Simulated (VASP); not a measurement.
# PIr2 (Fm-3m) in VASP: notebook

The runs below take PIr2 through single point, with PBEsol.

All numbers are computed with VASP 6.6.1; they aren't measurements. Logs are shortened: lines on timing, memory, paths and dates and some standing lists are left out, and cuts for length are marked.

## 1. The cell of the first run

It takes space group Fm-3m (No. 225, cubic). Conventional cell: a = 5.641 Å, b = 5.641 Å, c = 5.641 Å, α = 90.00°, β = 90.00°, γ = 90.00°. P (site symmetry m-3m) has 8 Ir at 2.44 Å within 3.2 Å. Within 3.2 Å of Ir (site symmetry -43m) lie 4 P at 2.44 Å and 6 Ir at 2.82 Å.

## 2. Single point, PBEsol (14.96 Å³/atom)

INCAR reads:

```
ALGO     = Normal         # electronic algorithm
EDIFF    = 1E-6           # SCF threshold, eV
ENCUT    = 500            # plane-wave cutoff, eV
GGA      = PS             # functional
GGA_COMPAT= False        
ISIF     = 2              # what is computed and relaxed
ISMEAR   = 0              # smearing method
LASPH    = True           # aspherical terms in the spheres
LCHARG   = False          # write CHGCAR
LREAL    = False          # projectors in reciprocal space
LWAVE    = False          # write WAVECAR
NBANDS   = 18             # bands
NELM     = 120            # most SCF steps
PREC     = Accurate       # precision mode
SIGMA    = 0.1            # smearing width, eV
```

KPOINTS reads:

```
k-points
0
Gamma
  14 14 14
```

POSCAR reads:

```
PIr2
1.0
    0.0000000000      2.8205068209      2.8205068209
    2.8205068209      0.0000000000      2.8205068209
    2.8205068209      2.8205068209      0.0000000000
P Ir
1 2
Direct
    0.0000000000      0.0000000000      0.0000000000
    0.2500000000      0.2500000000      0.2500000000
    0.7500000000      0.7500000000      0.7500000000
```

Potentials or basis: VASP PAW PBE potentials, release 64 (P, Ir).

Launch:

```console
> cat potpaw_PBE.64/P/POTCAR potpaw_PBE.64/Ir/POTCAR > POTCAR
> mpirun -np 1 vasp_std > vasp.out
```

OUTCAR:

```text
EDIFF = 1E-6
   ENCUT = 500
   GGA = PS
   ISIF = 2
   ISMEAR = 0
   LASPH = True
   LREAL = False
   NELM = 120
   PREC = Accurate

 ion  position               nearest neighbor table
   1  0.000  0.000  0.000-   3 2.44   3 2.44   3 2.44   2 2.44   3 2.44   2 2.44   2 2.44   2 2.44

   2  0.250  0.250  0.250-   1 2.44   1 2.44   1 2.44   1 2.44   3 2.82   3 2.82   3 2.82   3 2.82
                             3 2.82   3 2.82
   3  0.750  0.750  0.750-   1 2.44   1 2.44   1 2.44   1 2.44   2 2.82   2 2.82   2 2.82   2 2.82
                             2 2.82   2 2.82

  LATTYP: Found a face centered cubic cell.
 ALAT       =     5.6410136418

  Lattice vectors:

 A1 = (   0.0000000000,   2.8205068209,   2.8205068209)
 A2 = (   2.8205068209,   0.0000000000,   2.8205068209)
 A3 = (   2.8205068209,   2.8205068209,   0.0000000000)

Analysis of symmetry for initial positions (statically):
=====================================================================
 Subroutine PRICEL returns:
 Original cell was already a primitive cell.

 Routine SETGRP: Setting up the symmetry group for a
 face centered cubic supercell.

 Subroutine GETGRP returns: Found 48 space group operations
 (whereof 48 operations were pure point group operations)
 out of a pool of 48 trial point group operations.

The static configuration has the point symmetry O_h .

Analysis of symmetry for dynamics (positions and initial velocities):
=====================================================================
 Subroutine PRICEL returns:
 Original cell was already a primitive cell.

 Routine SETGRP: Setting up the symmetry group for a
 face centered cubic supercell.

 Subroutine GETGRP returns: Found 48 space group operations
 (whereof 48 operations were pure point group operations)
 out of a pool of 48 trial point group operations.

The dynamic configuration has the point symmetry O_h .

 Subroutine INISYM returns: Found 48 space group operations
 (whereof 48 operations are pure point group operations),
 and found     1 'primitive' translations

----------------------------------------------------------------------------------------

                                     Primitive cell

  volume of cell :      44.8757

  direct lattice vectors                    reciprocal lattice vectors
     0.000000000  2.820506821  2.820506821    -0.177273104  0.177273104  0.177273104
     2.820506821  0.000000000  2.820506821     0.177273104 -0.177273104  0.177273104
     2.820506821  2.820506821  0.000000000     0.177273104  0.177273104 -0.177273104

  length of vectors
     3.988798999  3.988798999  3.988798999     0.307046024  0.307046024  0.307046024

  position of ions in fractional coordinates (direct lattice)
     0.000000000  0.000000000  0.000000000
     0.250000000  0.250000000  0.250000000
     0.750000000  0.750000000  0.750000000

  ion indices of the primitive-cell ions
   primitive index   ion index
                 1           1
                 2           2
                 3           3

----------------------------------------------------------------------------------------

 KPOINTS: k-points

Automatic generation of k-mesh.
 Grid dimensions read from file:
 generate k-points for:   14   14   14

 Generating k-lattice:

  Cartesian coordinates                     Fractional coordinates (reciprocal lattice)
    -0.012662365  0.012662365  0.012662365     0.071428571  0.000000000  0.000000000
     0.012662365 -0.012662365  0.012662365     0.000000000  0.071428571  0.000000000
     0.012662365  0.012662365 -0.012662365     0.000000000  0.000000000  0.071428571

  Length of vectors
     0.021931859  0.021931859  0.021931859

  Shift w.r.t. Gamma in fractional coordinates (k-lattice)
     0.000000000  0.000000000  0.000000000

 Subroutine IBZKPT returns following result:
 ===========================================

 Found    104 irreducible k-points:

 Following reciprocal coordinates:
            Coordinates               Weight
  0.000000  0.000000  0.000000      1.000000
  0.071429  0.000000  0.000000      8.000000
  0.142857  0.000000  0.000000      8.000000
  0.214286  0.000000  0.000000      8.000000
  0.285714  0.000000  0.000000      8.000000
  0.357143  0.000000  0.000000      8.000000
[... 16 lines left out ...]
  0.214286  0.142857  0.000000     24.000000
  0.285714  0.142857  0.000000     24.000000
 [... further k-points ...]
   k-points           NKPTS =    104   k-points in BZ     NKDIM =    104   number of bands    NBANDS=     18
   number of dos      NEDOS =    301   number of ions     NIONS =      3
   total plane-waves  NPLWV =  27000
   dimension x,y,z NGX =    30 NGY =   30 NGZ =   30
   dimension x,y,z NGXF=    60 NGYF=   60 NGZF=   60
   ions per type =               1   2
   NGX,Y,Z   is equivalent  to a cutoff of  12.50, 12.50, 12.50 a.u.
   NGXF,Y,Z  is equivalent  to a cutoff of  25.01, 25.01, 25.01 a.u.
 SYSTEM =  unknown system
   PREC   = accura    normal or accurate (medium, high low for compatibility)
   ISTART =      0    job   : 0-new  1-cont  2-samecut
   ICHARG =      2    charge: 1-file 2-atom 10-const
   ISPIN  =      1    spin polarized calculation?
   LNONCOLLINEAR =      F non collinear calculations
   LSORBIT =      F    spin-orbit coupling
   LASPH  =      T    aspherical Exc in radial PAW
   ENCUT  =  500.0 eV  36.75 Ry    6.06 a.u.   7.27  7.27  7.27*2*pi/ulx,y,z
   NELM   =    120;   NELMIN=  2; NELMDL= -5     # of ELM steps
   EDIFF  = 0.1E-05   stopping-criterion for ELM
   LREAL  =      F    real-space projection
   EDIFFG = 0.1E-04   stopping-criterion for IOM
   NSW    =      0    number of steps for IOM
   IBRION =     -1    ionic relax: 0-MD 1-quasi-New 2-CG
   NFREE  =      0    steps in history (QN), initial steepest desc. (CG)
   ISIF   =      2    stress and relaxation
   ISYM   =      2    0-nonsym 1-usesym 2-fastsym
   POTIM  = 0.5000    time-step for ionic-motion
   TEBEG  =    0.0;   TEEND  =   0.0 temperature during run
   PSTRESS=    0.0 pullay stress
   NELECT =      23.0000    total number of electrons
   NUPDOWN=      -1.0000    fix difference up-down
   EMIN   =  10.00;   EMAX   =-10.00  energy-range for DOS
   EFERMI =   0.00;   METHOD = LEGACY
   ISMEAR =     0;   SIGMA  =   0.10  broadening in eV -4-tet -1-fermi 0-gaus
   EFERMI_NEDOS =   21; number of points for ismear=-14 and -15
   IALGO  =     38    algorithm
   IMIX   =      4    mixing-type and parameters
     AMIX     =   0.40;   BMIX     =  1.00
     AMIX_MAG =   1.60;   BMIX_MAG =  1.00
  volume/ion in A,a.u.               =      14.96       100.95
  Fermi-wavevector in a.u.,A,eV,Ry     =   1.310128  2.475782 23.353510  1.716435
  Thomas-Fermi vector in A             =   2.440679
   LORBIT       =      0    0 simple, 1 ext, 2 COOP (PROOUT), +10 PAW based schemes
   GGA     = PS    functional components
   LHFCALC =     F    Hartree Fock is set to
   AEXX    =    0.0000 exact exchange contribution
   IVDW    =     0    specifies the selected vdW correction
   LEPSILON=     F    determine dielectric tensor
   LRPA    =     F    only Hartree local field effects (RPA)
 non-spin polarized calculation
 Gauss-broadening in eV      SIGMA  =   0.10
  energy-cutoff  :      500.00
  volume of cell :       44.88
 maximum number of plane-waves:      1158
 NGX is ok and might be reduce to    30
   NGX = 15   NGY = 15   NGZ = 15

 number of electron      23.0000001 magnetization

 Free energy of the ion-electron system (eV)
  ---------------------------------------------------
  ext. energy  EPLUGINS =         0.00000000
  ---------------------------------------------------
  free energy    TOTEN  =       -26.60432216 eV

  energy without entropy =      -26.60065376  energy(sigma->0) =      -26.60248796

 E-fermi :   8.9541     XC(G=0): -12.7828

 val. band max:        8.9308055852   @ k =   0.3571   0.1429   0.0000
 cond. band min:       8.9574703981   @ k =  -0.1429   0.0714   0.0000
 fundamental gap:      0.0266648129
 Fermi energy:         8.9541123469

 k-point     1 :       0.0000    0.0000    0.0000
  band No.  band energies     occupation
      1      -5.0462      2.00000
      2       1.8612      2.00000
      3       1.8612      2.00000
      4       1.8612      2.00000
      5       3.4684      2.00000
      6       3.4684      2.00000
[... 10 lines left out ...]
     17      13.8042      0.00000
     18      13.8042      0.00000

 k-point     2 :       0.0714    0.0000    0.0000
  band No.  band energies     occupation
      1      -4.9859      2.00000
      2       1.8274      2.00000
      3       1.9011      2.00000
      4       1.9012      2.00000
      5       3.5216      2.00000
      6       3.5216      2.00000
[... 10 lines left out ...]
     17      14.1642      0.00000
     18      14.1642      0.00000

 k-point     3 :       0.1429    0.0000    0.0000
  band No.  band energies     occupation
      1      -4.8116      2.00000
      2       1.7430      2.00000
      3       2.0176      2.00000
      4       2.0176      2.00000
      5       3.6808      2.00000
      6       3.6808      2.00000
[... 10 lines left out ...]
     17      14.8770      0.00000
     18      14.8770      0.00000

 k-point     4 :       0.2143    0.0000    0.0000
  band No.  band energies     occupation
      1      -4.5444      2.00000
      2       1.6461      2.00000
      3       2.1999      2.00000
      4       2.1999      2.00000
      5       3.9435      2.00000
      6       3.9435      2.00000
[... 375 lines left out ...]
      4       2.2004      2.00000
      5       3.6048      2.00000
      6       3.8489      2.00000
[... 10 lines left out ...]
     17      15.0140      0.00000
     18      15.0140      0.00000

 k-point    23 :       0.2143    0.1429    0.0000
  band No.  band energies     occupation
      1      -4.5410      2.00000
      2       1.3451      2.00000
      3       2.3703      2.00000
      4       2.3933      2.00000
      5       3.7237      2.00000
      6       4.0588      2.00000
[... 10 lines left out ...]
     17      15.5570      0.00000
     18      15.5623      0.00000

 k-point    24 :       0.2857    0.1429    0.0000
  band No.  band energies     occupation
      1      -4.2701      2.00000
      2       1.2748      2.00000
      3       2.5379      2.00000
      4       2.6226      2.00000
      5       3.9529      2.00000
      6       4.3388      2.00000
[... 10 lines left out ...]
     17      16.0942      0.00000
     18      16.1375      0.00000

 [... further k-points ...]
[... 5 lines left out ...]
  --------------------------------------------------------------------------------------
  -------------------------------------------------------------------------------------
  Total       -4.0731323     -4.0731323     -4.0731323      0.0000000     -0.0000000     -0.0000000
  in kB     -145.4211717   -145.4211717   -145.4211717      0.0000000     -0.0000000     -0.0000000
  external PRESSURE =    -145.4211717 kB  Pullay stress =       0.0000000 kB

 VOLUME and BASIS-vectors are now :
 -----------------------------------------------------------------------------
  energy-cutoff  :      500.00
  volume of cell :       44.88
      direct lattice vectors                 reciprocal lattice vectors
     0.000000000  2.820506821  2.820506821    -0.177273104  0.177273104  0.177273104
     2.820506821  0.000000000  2.820506821     0.177273104 -0.177273104  0.177273104
     2.820506821  2.820506821  0.000000000     0.177273104  0.177273104 -0.177273104

 POSITION                                       TOTAL-FORCE (eV/Angst)
 -----------------------------------------------------------------------------------
      0.00000      0.00000      0.00000        -0.000000      0.000000     -0.000000
      1.41025      1.41025      1.41025         0.000000      0.000000     -0.000000
      4.23076      4.23076      4.23076        -0.000000     -0.000000      0.000000
 -----------------------------------------------------------------------------------
    total drift:                               -0.000000      0.000000      0.000000

  FREE ENERGIE OF THE ION-ELECTRON SYSTEM (eV)
  ---------------------------------------------------
  free  energy   TOTEN  =       -26.6043221604 eV

  energy  without entropy=      -26.6006537567  energy(sigma->0) =      -26.60248796
```

It took 78 s on 1 thread of Intel Xeon 8481C, shared host; peak memory 0.22 GiB.

Results:

```
Free energy            : -26.6043 eV
Pressure               : -14.5 GPa
Band gap on the k mesh : zero (an odd number of electrons rules out a gap without spin polarisation)
```

Caveat: the cell stands under tension; the PAW data sets were made with another functional, which shifts forces and pressure a little; spin-orbit coupling is left out, which moves the levels of the heavy elements.

## 3. Single point, PBEsol (13.27 Å³/atom)

This run uses another cell than the first one, of 13.27 Å³/atom.

INCAR reads:

```
ALGO = Normal ; EDIFF = 1E-6
ENCUT = 500 ; GGA = PS
GGA_COMPAT = False ; ISIF = 2
ISMEAR = 0 ; LASPH = True
LCHARG = False ; LREAL = False
LWAVE = False ; NBANDS = 18
NELM = 120 ; PREC = Accurate
SIGMA = 0.1
```

KPOINTS is that of step 2.

POSCAR reads:

```
PIr2
1.0
    0.0000000000      2.7097828122      2.7097828122
    2.7097828122      0.0000000000      2.7097828122
    2.7097828122      2.7097828122      0.0000000000
P Ir
1 2
Direct
    0.0000000000      0.0000000000      0.0000000000
    0.2500000000      0.2500000000      0.2500000000
    0.7500000000      0.7500000000      0.7500000000
```

Potentials or basis: VASP PAW PBE potentials, release 64 (P, Ir).

Launch:

```console
> cat potpaw_PBE.64/P/POTCAR potpaw_PBE.64/Ir/POTCAR > POTCAR
> mpirun -np 1 vasp_std > vasp.out
```

Run time: 46 s. Hardware: 1 thread of Intel Xeon 8481C, shared host; peak memory 0.2 GiB.

The run converged. Its results:

| Item | Value |
| --- | --- |
| Free energy | -26.5271 eV |
| Pressure | 23.8 GPa |
| Band gap on the k mesh | zero (an odd number of electrons rules out a gap without spin polarisation) |

Levels at points of the mesh, in eV from the Fermi level:
```tsv
k point	band 10	band 11	band 12	band 13	band 14	band 15
(0.00, 0.00, 0.00)	0.57	1.85	1.85	4.77	4.77	4.77
(0.50, 0.00, 0.00)	-2.88	-2.88	-2.74	4.34	4.84	4.84
(0.50, 0.50, 0.00)	-1.02	-1.02	-0.03	1.68	1.95	5.91
```

Caveat: the cell stands under pressure; the PAW data sets were made with another functional, which shifts forces and pressure a little; spin-orbit coupling is left out, which moves the levels of the heavy elements.

[end of part 1 of 2]

The gap in the log of VASP goes by the Fermi energy; the results here count the filled bands.